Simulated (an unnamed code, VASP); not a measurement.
# Cross-check of InP between VASP and the unnamed code

Wanted: the spread between two codes on one cell, functional and k mesh. The structure shown comes from an earlier run, which isn't shown and may have moved the atoms alone.

Main program and level: unnamed code; plane waves, with VASP 6.6.1 beside it; PBEsol.

### 1. The structure

It takes space group F-43m (No. 216, cubic). The conventional cell has a = 5.993 Å, b = 5.993 Å, c = 5.993 Å, α = 90.00°, β = 90.00°, γ = 90.00°. In has 4 P at 2.60 Å nearest. Nearest to P lie 4 In at 2.60 Å. Farther neighbours are not listed.

As a file:

```cif
data_structure
_symmetry_space_group_name_H-M 'F-43m'
_symmetry_Int_Tables_number 216
_cell_length_a 5.9931
_cell_length_b 5.9931
_cell_length_c 5.9931
_cell_angle_alpha 90.000
_cell_angle_beta 90.000
_cell_angle_gamma 90.000
_cell_volume 215.26
loop_
_atom_site_label
_atom_site_type_symbol
_atom_site_symmetry_multiplicity
_atom_site_Wyckoff_symbol
_atom_site_fract_x
_atom_site_fract_y
_atom_site_fract_z
_atom_site_occupancy
In1 In 4 a 0.00000 0.00000 0.00000 1
P1 P 4 d 0.25000 0.25000 0.75000 1
```

### 2. The unnamed code: elastic constants, PBEsol, pair 1

The unnamed code runs on its default PAW (the set named soft_2) files.

Elastic constants are differences of stresses under small strains, so they test the stress and the mesh.

Contents of input.yaml:

```yaml
crystal:
  lattice:
    - [0.0, 2.9965732518, 2.9965732518]
    - [2.9965732518, 0.0, 2.9965732518]
    - [2.9965732518, 2.9965732518, 0.0]
  atoms:
    - { symbol: In, position: [0.0, 0.0, 0.0] }
    - { symbol: P, position: [0.25, 0.25, 0.25] }
kpoints:
  mp_grid: { grid: [2, 2, 2] }
hamiltonian:
  xc: pbesol
scf:
  occupations: { method: gaussian, width: 0.02 }
output:
  forces: true
  stress: true
  eigenvalues: true
elastic:
  mode: relaxed_ion
  stencil: two_point
```

On the command line:

```console
> dft run input.yaml --threads 4 --pin off --max-ram 8192MiB --backend cpu --events-out ev --progress --plain --runs-dir out
```

Numbers of over 12 decimals in the logs are rounded to 6 here.

The log of the run:

```text
Engine: dft, x86_64-unknown-linux-gnu
Pseudopotentials: kind: paw
Pseudopotential: In, paw, valence charge 13, recommended cutoff 420 eV (normal), In.paw
Pseudopotential: P, paw, valence charge 5, recommended cutoff 420 eV (normal), P.paw
Functional definition: PBEsol
  exchange = pbesol_x
  correlation = pbesol_c
Crystal: 2 atoms, lattice volume = 53.815 Å³
Basis set: ecut = 420 eV, 1067 PW (Γ), exchange–correlation on 60×60×60 points (8 copies of the dense FFT grid, shifted against one another)
Bands: 13, of which v1, the nominal top of the filled ones, is band 9 counted from 1 (8 counted from 0)
Symmetry: 24 space group operations
Space group: F-43m (ITA 216), of the structure as read, at distance tolerance 3.8e-5 Å
k-points: 3 of 8
Non-local potential: In, projectors of the file, l = 0: 2, l = 1: 2, l = 2: 2, l = 3: 2
Non-local potential: P, projectors of the file, l = 0: 2, l = 1: 2, l = 2: 2
PAW form: soft (Blöchl's): semilocal exchange-correlation on the pseudo side does not see the compensation charge
PAW frozen core: In, regenerated for the run's functional, and the local potential with it (the file was generated under x = pbe(κ = 0.804, μ = 0.219515), c = pbe(β = 0.066725))
PAW frozen core: P, regenerated for the run's functional, and the local potential with it (the file was generated under x = pbe(κ = 0.804, μ = 0.219515), c = pbe(β = 0.066725))
PAW one-centre angular grid: In, 590 points (default); XC on 64 Gauss nodes
PAW one-centre angular grid: P, 110 points (default); XC on 64 Gauss nodes
Initial density: superposition of atomic densities (neutral atoms: chi_scale 0, normalization atom), corrected by the library's trained network
Initial wavefunctions: pseudopotential atomic-orbital guess
Functional: x = pbesol(κ = 0.804, μ = 0.123457), c = pbesol(β = 0.046)
SCF iter   1: F=—  HF=-6264.057950 eV  |F-HF|=—  |Δ(HF+E_count)|=         —  Δρ=9.35e-3  dr2=1.03e-1  ethr=1.77e-3  ⟨swp⟩=5.7  Hψ=260  notcnv=0
preconditioner: auto → none  [insulator: Δε(μ)=0.211 eV  Ē_g=14.223 eV  σ=0.020 eV  W_gap=1.00  n_scr=14 (ndim 8)  ℏωp=21.5 eV  f_vac=0.031  D(μ)=0.00/eV (n_scr^D=0)  ε∞_Penn≈3.3]
SCF iter   2: F=—  HF=-6264.031464 eV  |F-HF|=—  |Δ(HF+E_count)|=   2.65e-2  Δρ=4.01e-3  dr2=9.44e-3  ethr=5.73e-4  ⟨swp⟩=3.3  Hψ=92  notcnv=0
SCF iter   3: F=—  HF=-6264.030963 eV  |F-HF|=—  |Δ(HF+E_count)|=   5.02e-4  Δρ=1.56e-3  dr2=1.43e-3  ethr=5.25e-5  ⟨swp⟩=3.3  Hψ=74  notcnv=0
SCF iter   4: F=—  HF=-6264.031708 eV  |F-HF|=—  |Δ(HF+E_count)|=   7.46e-4  Δρ=5.56e-4  dr2=1.68e-4  ethr=7.92e-6  ⟨swp⟩=2.3  Hψ=62  notcnv=0
SCF iter   5: F=—  HF=-6264.031797 eV  |F-HF|=—  |Δ(HF+E_count)|=   8.89e-5  Δρ=9.46e-5  dr2=4.72e-6  ethr=9.32e-7  ⟨swp⟩=3.0  Hψ=69  notcnv=0
SCF iter   6: F=—  HF=-6264.031801 eV  |F-HF|=—  |Δ(HF+E_count)|=   3.69e-6  Δρ=7.26e-6  dr2=4.13e-8  ethr=2.62e-8  ⟨swp⟩=3.0  Hψ=74  notcnv=0
SCF iter   7: F=—  HF=-6264.031798 eV  |F-HF|=—  |Δ(HF+E_count)|=   2.45e-6  Δρ=1.20e-6  dr2=6.16e-10  ethr=2.29e-10  ⟨swp⟩=3.0  Hψ=66  notcnv=0
SCF iter   8: F=—  HF=-6264.031798 eV  |F-HF|=—  |Δ(HF+E_count)|=   2.34e-9  Δρ=7.14e-8  dr2=2.53e-12  ethr=3.42e-12  ⟨swp⟩=3.0  Hψ=70  notcnv=0
SCF iter   9: F=-6264.031798 eV  HF=-6264.031798 eV  |F-HF|=3.64e-12  |Δ(HF+E_count)|=  3.64e-12  Δρ=3.53e-9  dr2=5.67e-15  ethr=1.00e-12  ⟨swp⟩=7.0  Hψ=199  notcnv=0
SCF 1 converged in 9 iterations: F = -6264.031798 eV  dr2 = 5.67e-15
  greatest PAW one-centre occupation: 0.982 electrons in one spin orbital (limit 2), on the In atom at site 0 (counted from 0), in its partial waves of l = 2
Crystal: 2 atoms, lattice volume = 53.708 Å³
Basis set: ecut = 420 eV, 1065 PW (Γ), exchange–correlation on 60×60×60 points (8 copies of the dense FFT grid, shifted against one another)
Symmetry: 8 space group operations
k-points: 4 of 8
Initial density: handed on by an earlier stage of this run
Initial wavefunctions: those handed on with the density
iter 1 solved again at ethr=1.13e-7 eV; its pass at ethr=3.10e-3 eV (dr2=2.03e-5 eV) is discarded
SCF iter   1: F=—  HF=-6264.031748 eV  |F-HF|=—  |Δ(HF+E_count)|=         —  Δρ=1.34e-4  dr2=1.60e-5  ethr=1.13e-7  ⟨swp⟩=2.5  Hψ=393  notcnv=0
preconditioner: auto → none  [insulator: Δε(μ)=0.135 eV  Ē_g=14.349 eV  σ=0.020 eV  W_gap=1.00  n_scr=14 (ndim 8)  ℏωp=21.5 eV  f_vac=0.075  D(μ)=0.00/eV (n_scr^D=0)  ε∞_Penn≈3.2]
SCF iter   2: F=—  HF=-6264.031750 eV  |F-HF|=—  |Δ(HF+E_count)|=   1.82e-6  Δρ=5.61e-5  dr2=1.79e-6  ethr=8.87e-8  ⟨swp⟩=2.0  Hψ=71  notcnv=0
SCF iter   3: F=—  HF=-6264.031745 eV  |F-HF|=—  |Δ(HF+E_count)|=   4.86e-6  Δρ=2.38e-5  dr2=3.06e-7  ethr=9.95e-9  ⟨swp⟩=2.5  Hψ=85  notcnv=0
SCF iter   4: F=—  HF=-6264.031745 eV  |F-HF|=—  |Δ(HF+E_count)|=   1.66e-7  Δρ=5.50e-6  dr2=1.37e-8  ethr=1.70e-9  ⟨swp⟩=2.5  Hψ=78  notcnv=0
[...]
SCF iter   4: F=—  HF=-6264.031775 eV  |F-HF|=—  |Δ(HF+E_count)|=  2.86e-10  Δρ=7.00e-7  dr2=3.05e-10  ethr=1.19e-11  ⟨swp⟩=2.8  Hψ=105  notcnv=0
SCF iter   5: F=—  HF=-6264.031775 eV  |F-HF|=—  |Δ(HF+E_count)|=  4.00e-11  Δρ=1.71e-7  dr2=1.01e-11  ethr=1.70e-12  ⟨swp⟩=1.6  Hψ=69  notcnv=0
SCF iter   6: F=—  HF=-6264.031775 eV  |F-HF|=—  |Δ(HF+E_count)|=  5.46e-12  Δρ=2.00e-8  dr2=1.30e-13  ethr=5.63e-14 (applied; sched 1.00e-12)  ⟨swp⟩=2.0  Hψ=80  notcnv=0
SCF iter   7: F=-6264.031775 eV  HF=-6264.031775 eV  |F-HF|=9.09e-13  |Δ(HF+E_count)|=  9.09e-13  Δρ=5.33e-9  dr2=2.16e-14  ethr=1.00e-12  ⟨swp⟩=5.0  Hψ=220  notcnv=0
SCF 6 converged in 7 iterations: F = -6264.031775 eV  dr2 = 2.16e-14
relax step   3: F+E_penalty+E_count = -6264.03177453 eV  Δ(F+E_penalty+E_count) = -2.128e-7 eV  max|allowed force component| = 3.689e-8 eV/Å  Δτ_max = 0.0001 Å  (7 SCF iters, accepted)
[...]
relax step   1: F+E_penalty+E_count = -6264.03176816 eV  Δ(F+E_penalty+E_count) = +0.000e0 eV  max|allowed force component| = 9.524e-3 eV/Å  Δτ_max = 0.0000 Å  (10 SCF iters, accepted)
[...]
relax step   2: F+E_penalty+E_count = -6264.03177453 eV  Δ(F+E_penalty+E_count) = -6.369e-6 eV  max|allowed force component| = 2.392e-7 eV/Å  Δτ_max = 0.0007 Å  (8 SCF iters, accepted)
iter 1 solved again at ethr=1.00e-12 eV; its pass at ethr=3.10e-3 eV (dr2=1.23e-10 eV) is discarded
SCF iter   1: F=—  HF=-6264.031774 eV  |F-HF|=—  |Δ(HF+E_count)|=         —  Δρ=3.04e-8  dr2=3.82e-13  ethr=1.00e-12  ⟨swp⟩=2.0  Hψ=459  notcnv=0
SCF iter   2: F=—  HF=-6264.031775 eV  |F-HF|=—  |Δ(HF+E_count)|=   7.37e-7  Δρ=2.45e-8  dr2=4.60e-13  ethr=2.12e-15 (applied; sched 1.00e-12)  ⟨swp⟩=3.2  Hψ=133  notcnv=0
SCF iter   3: F=-6264.031775 eV  HF=-6264.031775 eV  |F-HF|=1.82e-12  |Δ(HF+E_count)|=  3.64e-12  Δρ=1.33e-8  dr2=9.50e-14  ethr=1.00e-12  ⟨swp⟩=3.2  Hψ=221  notcnv=0
SCF 10 converged in 3 iterations: F = -6264.031775 eV  dr2 = 9.50e-14
SCF converged after 9 iterations
Free energy (F): -6264.031798 eV
Harris-Foulkes:  -6264.031798 eV  (|F-HF|=3.64e-12)
Internal energy: -6264.031798 eV  (E = F + TS)
E sigma→0 (E₀):  -6264.031798 eV
Entropy (-TS):   -0.000000 eV (-0.000 meV/atom)
Fermi energy:    6.526830 eV
--- Per-component energies (eV) ---
  E_band       = -62.259810
  E_kinetic    = 315.948187
  E_local      = -1443.348923  (includes V_loc(G=0)·N_el)
  E_nonlocal   = 403.041321
  E_hartree    = 567.904839
  E_xc         = -273.438272
  E_vxc        = -159.361438  (∫ρ·V_xc dr)
  E_paw        = -4640.628823  (= ΣΔE_a)
  E_vpaw       = -314.348661  (= ΣTr[D̂ρ^β])
  E_aug_tail   = 0.000027  (compensation charges beyond the density's cutoff)
  E_ewald      = -1193.792153
  E_core_change = 0.281999  (= ΣΔE_core)
  E_smearing   = -0.000000  (= −TS)
  E_closure    = 0.000000  (closes the sum)
  Σ components = -6264.031798   (vs F -6264.031798, Δ=0.00e0)
--- Forces (eV/Å), atoms counted from 1 ---
  atom   1  In     0.00000000    -0.00000000     0.00000000
  atom   2  P     -0.00000000     0.00000000    -0.00000000
  max |Σ_I F_I| component: 1.85e-17 eV/Å
--- Stress (GPa, compression-positive) ---
        0.009295      -0.000000      -0.000000
        0.000000       0.009295       0.000000
       -0.000000       0.000000       0.009295
  P = ⅓ Tr σ = 0.0093 GPa (0.093 kbar)
--- Band table (eV) ---
  k-point 0: bands = [... 5 lower, -4.6900, 6.4607, 6.4607, 6.4607, 6.5897, 10.1878, 10.1878, 10.1878]
  k-point 1: bands = [... 5 lower, -3.1109, 0.8065, 5.5183, 5.5183, 7.5233, 10.9238, 10.9238, 13.1783]
  k-point 2: bands = [... 5 lower, -2.4787, 0.6950, 4.2249, 4.2249, 7.9696, 8.4566, 15.1801, 15.3661]
--- Elastic constants: 2 strain directions × 2 members + reference (group order 24) ---
  dense FFT box of the reference and of every strained cell: 30×30×30
  strains applied: 11, 23; error gains: componentwise 1.00 (the most a stress slope's error grows in a printed constant), spectral 1.73 (1 for all six strains in a standard setting)
  C = ∂σ_k/∂η_j (tension-positive GPa; Voigt order 11 22 33 23 13 12):
        93.398     43.484     43.484     -0.000     -0.000     -0.000
        43.484     93.398     43.484     -0.000      0.000      0.000
        43.484     43.484     93.398     -0.000      0.000      0.000
         0.000      0.000      0.000     35.093      0.000     -0.000
        -0.000     -0.000      0.000     -0.000     35.093     -0.000
        -0.000     -0.000      0.000      0.000     -0.000     35.093
  reference stress σ⁰ (GPa):     -0.009     -0.009     -0.009     -0.000      0.000      0.000
  C* (energy form; C + prestress term) asymmetry max|C*_kj − C*_jk| = 7.105e-15 GPa — a small one proves nothing (zero by symmetry where the batch's group is 432, −43m or m−3m); a large one is finite-difference/SCF noise where every solve meets its electron count
  moduli (Voigt/Reuss/Hill, GPa): K = 60.12/60.12/60.12   G = 31.04/30.19/30.61   E = 78.51   ν = 0.282
  mechanically stable: yes (min eigenvalue of sym C = 35.09 GPa)
  strain η (Voigt 11):  stress-route row diagonal C_11 = 93.40 GPa, energy-path curvature d²(F+E_count+ΔE)/dδ²/Ω₀ = 93.46 GPa
         δ    σ_11 (GPa)             F (eV)   n_scf  n_hpsi   n_pw
    -2.000e-3      -0.1964       -6264.0317454       7    1103   1065   relax 0 steps, max|allowed force component| 3.61e-16 eV/Å
     2.000e-3       0.1772       -6264.0317189       5     884   1067   relax 0 steps, max|allowed force component| 2.22e-16 eV/Å
  strain η (Voigt 23):  stress-route row diagonal C_44 = 35.09 GPa, energy-path curvature d²(F+E_count+ΔE)/dδ²/Ω₀ = 35.11 GPa
         δ    σ_23 (GPa)             F (eV)   n_scf  n_hpsi   n_pw
    -2.000e-3      -0.0702       -6264.0317745       4     940   1067   relax 3 steps, max|allowed force component| 3.69e-8 eV/Å
     2.000e-3       0.0702       -6264.0317745       3     903   1067   relax 2 steps, max|allowed force component| 2.39e-7 eV/Å
```

It took 1.5 s on 4 threads of Intel Xeon Platinum 8488C (Sapphire Rapids), shared host; peak memory 0.38 GiB.

Reading the cycles: dr2 is the Hartree energy of the density residual (eV), the measure of convergence; HF is the Harris–Foulkes estimate of the energy, which meets the free energy F at convergence.

[end of part 1 of 3]

[Lines on the potential files, build, host, timing and source positions are cut from VASP's logs without a mark.]

[Logs are printed without paths, hosts, clocks, repeated set-up lines and the standing remarks that a program may print on its own settings, such as how far it seeks lower states.]

[Hosts, paths, dates, database ids (printed as entryN), source tags and the programs' standing remarks are cut or masked in the printed files.]

[VASP runs that did not converge can be left out without a line of their own.]
